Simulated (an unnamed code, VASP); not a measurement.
# Cross-check of Nb2CS4 between VASP and the unnamed code, part 2 of 2

Wanted: the spread between two codes on one cell, functional and k mesh.  The structure shown is the end of the VASP relaxation below.

VASP 6.6.1 and the unnamed code.

So far: Starting point; VASP: relaxation, PBE.

**3. The unnamed code: single point, PBE**

Level of this step: the unnamed code beside VASP: Kohn-Sham DFT, plane waves, PBE (unnamed code).

The unnamed code runs on its default PAW (the set named soft_2) files.

The same cell, functional, mesh and smearing now go to the unnamed code, which takes its cutoff from its data sets.

The input, input.yaml:

```yaml
crystal:
  lattice:
    - [3.27399689, 0.0, 0.0]
    - [-1.63699845, 2.83536448, 0.0]
    - [0.0, 0.0, 26.7138954]
  atoms:
    - { symbol: S, position: [0.66666667, 0.33333333, 0.28075277] }
    - { symbol: S, position: [0.0, 0.0, 0.40149762] }
    - { symbol: S, position: [0.33333333, 0.66666667, 0.61482512] }
    - { symbol: S, position: [0.66666667, 0.33333333, 0.70188506] }
    - { symbol: Nb, position: [0.33333333, 0.66666667, 0.46123455] }
    - { symbol: Nb, position: [0.0, 0.0, 0.55251635] }
    - { symbol: C, position: [0.66666667, 0.33333333, 0.50740036] }
hamiltonian:
  xc: pbe
  pseudopotentials: { kind: paw }
kpoints:
  mp_grid: { grid: [6, 6, 1] }
scf:
  occupations: { method: gaussian, width: 0.05 }
  n_extra_bands: 5
efield:
  axis: 3
  dipole_correction: true
  ramp_width: 0.04
output:
  forces: true
  eigenvalues: true
  write_density: true
  write_potential: true
  elf: true
  volumetric_format: npy
```

Command:

```sh
dft run input.yaml --threads 4 --pin off --max-ram 9216MiB --backend cpu --events-out ev --progress --plain --runs-dir out
```

Numbers of over 12 decimals in the logs are rounded to 6 here.

Output:

```text
scf.n_extra_bands = 5 over 27 filled bands (N_el = 54.0): the run solves 32 bands
Engine: dft, x86_64-unknown-linux-gnu
Pseudopotentials: kind: paw
Pseudopotential: S, paw, valence charge 6, recommended cutoff 420 eV (normal), S.paw
Pseudopotential: Nb, paw, valence charge 13, recommended cutoff 420 eV (normal), Nb.paw
Pseudopotential: C, paw, valence charge 4, recommended cutoff 420 eV (normal), C.paw
Functional definition: PBE
  parameter kappa = 0.804
  parameter beta = 0.066725
  exchange = pbe_x(kappa = kappa, mu = beta*pi^2/3)
  correlation = pbe_c(beta = beta)
Crystal: 7 atoms, lattice volume = 247.984 Å³
Basis set: ecut = 420 eV, 4937 PW (Γ), exchange–correlation on 48×48×360 points (8 copies of the dense FFT grid, shifted against one another)
Bands: 32, of which v1, the nominal top of the filled ones, is band 27 counted from 1 (26 counted from 0)
Symmetry: 6 space group operations
Space group: P3m1 (ITA 156), of the structure as read, at distance tolerance 6.3e-5 Å
k-points: 7 of 36 (time reversal used)
Non-local potential: S, projectors of the file, l = 0: 2, l = 1: 2, l = 2: 2
Non-local potential: Nb, projectors of the file, l = 0: 3, l = 1: 2, l = 2: 2, l = 3: 1
Non-local potential: C, projectors of the file, l = 0: 2, l = 1: 2, l = 2: 1
PAW form: soft (Blöchl's): semilocal exchange-correlation on the pseudo side does not see the compensation charge
PAW one-centre angular grid: S, 110 points (default); XC on 64 Gauss nodes
PAW one-centre angular grid: Nb, 590 points (default); XC on 64 Gauss nodes
PAW one-centre angular grid: C, 110 points (default); XC on 64 Gauss nodes
Initial density: superposition of atomic densities (neutral atoms: chi_scale 0, normalization atom), corrected by the library's trained network
Initial wavefunctions: pseudopotential atomic-orbital guess
Functional: x = pbe(κ = 0.804, μ = 0.219515), c = pbe(β = 0.066725)
SCF iter   1: F=—  HF=-12964.016376 eV  |F-HF|=—  |Δ(HF+E_count)|=         —  Δρ=2.84e-3  dr2=7.92e-2  ethr=1.77e-3  p=0.019 e·Å  D=1.39e-2 V/Å  ΔV_dip=-0.37 eV  dr2_dipole=1.21e-2  V_vac-E_F(+/−)=6.64/7.01 eV  ⟨swp⟩=8.4  Hψ=1168  notcnv=0
efield: sawtooth ramp at fractional position 0.9713 (placed from the atoms, in the widest stretch of the axis that holds none; the zero of the levels goes with the place), width 0.0400; the density the first Hamiltonian is built on has a dipole p = 0.019 e·Å; the dipole correction subtracts the counter field D = 1.39e-2 V/Å, which shifts the + side's vacuum level by -0.37 eV against the − side's; the planar-averaged density in the ramp window peaks in size at 3.4e-5 e/Å³
preconditioner: auto → LDOS  [insulator: Δε(μ)=0.084 eV  Ē_g=6.326 eV  σ=0.050 eV  W_gap=0.60  n_scr=16 (ndim 8)  ℏωp=14.5 eV  f_vac=0.451  D(μ)=2.50/eV (n_scr^D=10)  ε∞_Penn≈6.3  β→1.0]
SCF iter   2: F=—  HF=-12964.042127 eV  |F-HF|=—  |Δ(HF+E_count)|=   2.58e-2  Δρ=6.13e-3  dr2=1.13e0  ethr=1.47e-4  p=0.034 e·Å  D=2.49e-2 V/Å  ΔV_dip=-0.67 eV  dr2_dipole=7.70e-1  V_vac-E_F(+/−)=6.42/7.09 eV  ⟨swp⟩=3.3  Hψ=439  notcnv=0  defer=2
SCF iter   3: F=—  HF=-12964.010888 eV  |F-HF|=—  |Δ(HF+E_count)|=   3.12e-2  Δρ=5.42e-4  dr2=7.70e-3  ethr=1.47e-4  p=0.024 e·Å  D=1.78e-2 V/Å  ΔV_dip=-0.48 eV  dr2_dipole=4.42e-7  V_vac-E_F(+/−)=6.57/7.05 eV  ⟨swp⟩=2.0  Hψ=348  notcnv=0  defer=2
SCF iter   4: F=—  HF=-12964.010979 eV  |F-HF|=—  |Δ(HF+E_count)|=   9.13e-5  Δρ=4.80e-4  dr2=1.11e-2  ethr=1.43e-5  p=0.026 e·Å  D=1.91e-2 V/Å  ΔV_dip=-0.51 eV  dr2_dipole=8.55e-6  V_vac-E_F(+/−)=6.55/7.06 eV  ⟨swp⟩=2.1  Hψ=335  notcnv=0  defer=2
SCF iter   5: F=—  HF=-12964.010595 eV  |F-HF|=—  |Δ(HF+E_count)|=   3.84e-4  Δρ=1.36e-4  dr2=3.83e-4  ethr=1.43e-5  p=0.026 e·Å  D=1.92e-2 V/Å  ΔV_dip=-0.51 eV  dr2_dipole=1.55e-6  V_vac-E_F(+/−)=6.55/7.06 eV  ⟨swp⟩=1.4  Hψ=237  notcnv=0  defer=2
SCF iter   6: F=—  HF=-12964.010594 eV  |F-HF|=—  |Δ(HF+E_count)|=   1.09e-6  Δρ=6.95e-5  dr2=5.86e-5  ethr=7.09e-7  p=0.026 e·Å  D=1.92e-2 V/Å  ΔV_dip=-0.51 eV  dr2_dipole=2.11e-5  V_vac-E_F(+/−)=6.55/7.06 eV  ⟨swp⟩=2.3  Hψ=313  notcnv=0  defer=2
SCF iter   7: F=—  HF=-12964.010374 eV  |F-HF|=—  |Δ(HF+E_count)|=   2.20e-4  Δρ=3.90e-5  dr2=1.56e-5  ethr=1.08e-7  p=0.026 e·Å  D=1.92e-2 V/Å  ΔV_dip=-0.51 eV  dr2_dipole=4.80e-9  V_vac-E_F(+/−)=6.55/7.07 eV  ⟨swp⟩=1.9  Hψ=293  notcnv=0  defer=2
SCF iter   8: F=—  HF=-12964.010373 eV  |F-HF|=—  |Δ(HF+E_count)|=   8.88e-7  Δρ=1.63e-5  dr2=6.03e-6  ethr=2.89e-8  p=0.026 e·Å  D=1.93e-2 V/Å  ΔV_dip=-0.51 eV  dr2_dipole=3.65e-6  V_vac-E_F(+/−)=6.55/7.07 eV  ⟨swp⟩=2.0  Hψ=296  notcnv=0  defer=2
SCF iter   9: F=—  HF=-12964.010373 eV  |F-HF|=—  |Δ(HF+E_count)|=   7.19e-8  Δρ=5.47e-6  dr2=5.19e-7  ethr=1.12e-8  p=0.026 e·Å  D=1.93e-2 V/Å  ΔV_dip=-0.52 eV  dr2_dipole=3.39e-7  V_vac-E_F(+/−)=6.55/7.07 eV  ⟨swp⟩=1.1  Hψ=222  notcnv=0  defer=2
SCF iter  10: F=-12964.010373 eV  HF=-12964.010373 eV  |F-HF|=1.18e-8  |Δ(HF+E_count)|=   7.43e-8  Δρ=2.08e-6  dr2=3.25e-8  ethr=1.85e-10  p=0.026 e·Å  D=1.93e-2 V/Å  ΔV_dip=-0.52 eV  dr2_dipole=9.26e-9  V_vac-E_F(+/−)=6.55/7.07 eV  ⟨swp⟩=12.4  Hψ=2044  notcnv=0
SCF 1 converged in 10 iterations: F = -12964.010373 eV  dr2 = 3.25e-8
  greatest PAW one-centre occupation: 0.998 electrons in one spin orbital (limit 2), on the Nb atom at site 4 (counted from 0), in its partial waves of l = 0
WARN: The input density's exchange-correlation potential varies sharply where the density is thin. Do not read a vacuum level from v_tot or v_xc, or from such a field of the output density. On a cell that repeats whose density bears no net charge and no dipole along the vacuum's axis use v_es (v_loc + v_h of the components); under efield.dipole_correction with no amplitude use v_es + v_field, which holds any external [...]
SCF converged after 10 iterations
Free energy (F): -12964.010373 eV
Harris-Foulkes:  -12964.010373 eV  (|F-HF|=1.18e-8)
Internal energy: -12964.007267 eV  (E = F + TS)
E sigma→0 (E₀):  -12964.008820 eV
Entropy (-TS):   -0.003106 eV (-0.444 meV/atom)
Fermi energy:    1.252286 eV
Dipole field:    D = 0.019181 V/Å  (p = 0.026287 e·Å, saw-weighted, corrected)
Work function:   Φ+ = 6.5526 eV   Φ− = 7.0650 eV
Levels:          The Fermi level and band energies are counted from a zero that moves with the ramp; work functions are not
--- Per-component energies (eV) ---
  E_band       = -731.072922
  E_kinetic    = 1288.776040
  E_local      = -48826.112785  (includes V_loc(G=0)·N_el)
  E_nonlocal   = 377.045945
  E_hartree    = 23747.143819
  E_xc         = -781.013723
  E_vxc        = -826.470027  (∫ρ·V_xc dr)
  E_paw        = -8644.422168  (= ΣΔE_a)
  E_vpaw       = -238.254393  (= ΣTr[D̂ρ^β])
  E_aug_tail   = 0.000029  (compensation charges beyond the density's cutoff)
  E_efield     = 0.000252  (sawtooth field / dipole correction)
  E_vefield    = -0.343270  (∫n·V_field dr)
  E_ewald      = 19874.575322
  E_smearing   = -0.003106  (= −TS)
  E_closure    = 0.000000  (closes the sum)
  Σ components = -12964.010373   (vs F -12964.010373, Δ=0.00e0)
--- Forces (eV/Å), atoms counted from 1 ---
  atom   1  S     -0.00000000     0.00000000     0.12219372
  atom   2  S      0.00000000    -0.00000000    -0.39473293
  atom   3  S     -0.00000000     0.00000000    -0.20246065
  atom   4  S     -0.00000000     0.00000000     0.00507822
  atom   5  Nb    -0.00000000     0.00000000     0.56073750
  atom   6  Nb     0.00000000    -0.00000000    -0.05539291
  atom   7  C     -0.00000000     0.00000000    -0.03548521
  max |Σ_I F_I| component: 6.23e-5 eV/Å
--- Band table (eV; the first three rows and the last of 7) ---
  k-point 0: bands = [... 23 lower, 0.9221, 1.0972, 1.0972, 1.6219, 2.3740, 2.3740, 2.6154, 2.6154, ... 1 higher]
  k-point 1: bands = [... 23 lower, 0.4410, 0.6794, 1.3607, 1.5174, 1.6306, 2.1377, 2.3772, 2.5300, ... 1 higher]
  k-point 2: bands = [... 23 lower, -0.4312, -0.2761, 0.8454, 0.9053, 1.6067, 2.0334, 2.5260, 2.5957, ... 1 higher]
  k-point 6: bands = [... 23 lower, -0.5220, -0.4828, -0.2728, 0.5733, 1.2615, 2.2637, 2.2840, 2.3531, ... 1 higher]
```

It took 1.8 s on 4 threads of Intel Xeon Platinum 8559C (Emerald Rapids), shared host; peak memory 0.6 GiB; 6.3 s of CPU time.

**4. Differences**

Known differences besides the PAW data sets themselves: the data sets hold 54 valence electrons in the unnamed code (default PAW (the set named soft_2) files) and 50 in VASP; the cutoff is 420 eV in the unnamed code and 400 eV in VASP (PREC = Normal); VASP leaves aspherical gradient terms in its spheres out (LASPH is not set), the unnamed code keeps them. Total energies have different zeros and are not compared.

Forces (eV/Å; atoms numbered as in POSCAR):

```csv
atom,"unnamed code x, y, z","VASP x, y, z"
S1,"0.000, 0.000, 0.122","0.000, 0.000, 0.121"
S2,"0.000, 0.000, -0.395","0.000, 0.000, -0.591"
S3,"0.000, 0.000, -0.202","0.000, 0.000, -0.021"
S4,"0.000, 0.000, 0.005","0.000, 0.000, -0.003"
Nb5,"0.000, 0.000, 0.561","0.000, 0.000, 0.540"
Nb6,"0.000, 0.000, -0.055","0.000, 0.000, -0.020"
C7,"0.000, 0.000, -0.035","0.000, 0.000, -0.026"
```

The forces differ by 59 meV/Å r.m.s., which is 33.4 % of the r.m.s. force of 0.18 eV/Å (both taken over all components, held atoms included).

**5. Looking for the cause**

The difference is large enough to ask for its cause, so further runs change the set-up of one program at a time, as the table lists.

```csv
run,r.m.s. force difference (meV/Å)
as above,59
The unnamed code's larger PAW set (cutoff 800 eV),59
norm-conserving potentials (cutoff 1116 eV),60
```

Wall times of the further runs, in the table's order: the unnamed code 6.3 s and the unnamed code 7.8 s, on 4 threads of Intel Xeon Platinum 8559C (Emerald Rapids), shared host.

**6. Results**

| Item | Value |
| --- | --- |
| r.m.s. force difference (single point, PBE) | 59 meV/Å |

The r.m.s. force difference is 59 meV/Å (single point, PBE), beyond the 12 meV/Å picked in this series as the mark of a large difference. For single point, PBE: no further run halves the r.m.s. force difference; only the unnamed code's side was varied, and the unnamed code's runs with other potentials lie closer to each other than to VASP, which for this quantity points to VASP's side; this was not tested here. Differences of this kind measure data sets and numerical settings, not the functional's error against experiment.

[Lines on the potential files, build, host, timing and source positions are cut from VASP's logs without a mark.]

[Logs are printed without paths, hosts, clocks, repeated set-up lines and the standing remarks that a program may print on its own settings, such as how far it seeks lower states.]

[Hosts, paths, dates, database ids (printed as entryN), source tags and the programs' standing remarks are cut or masked in the printed files.]
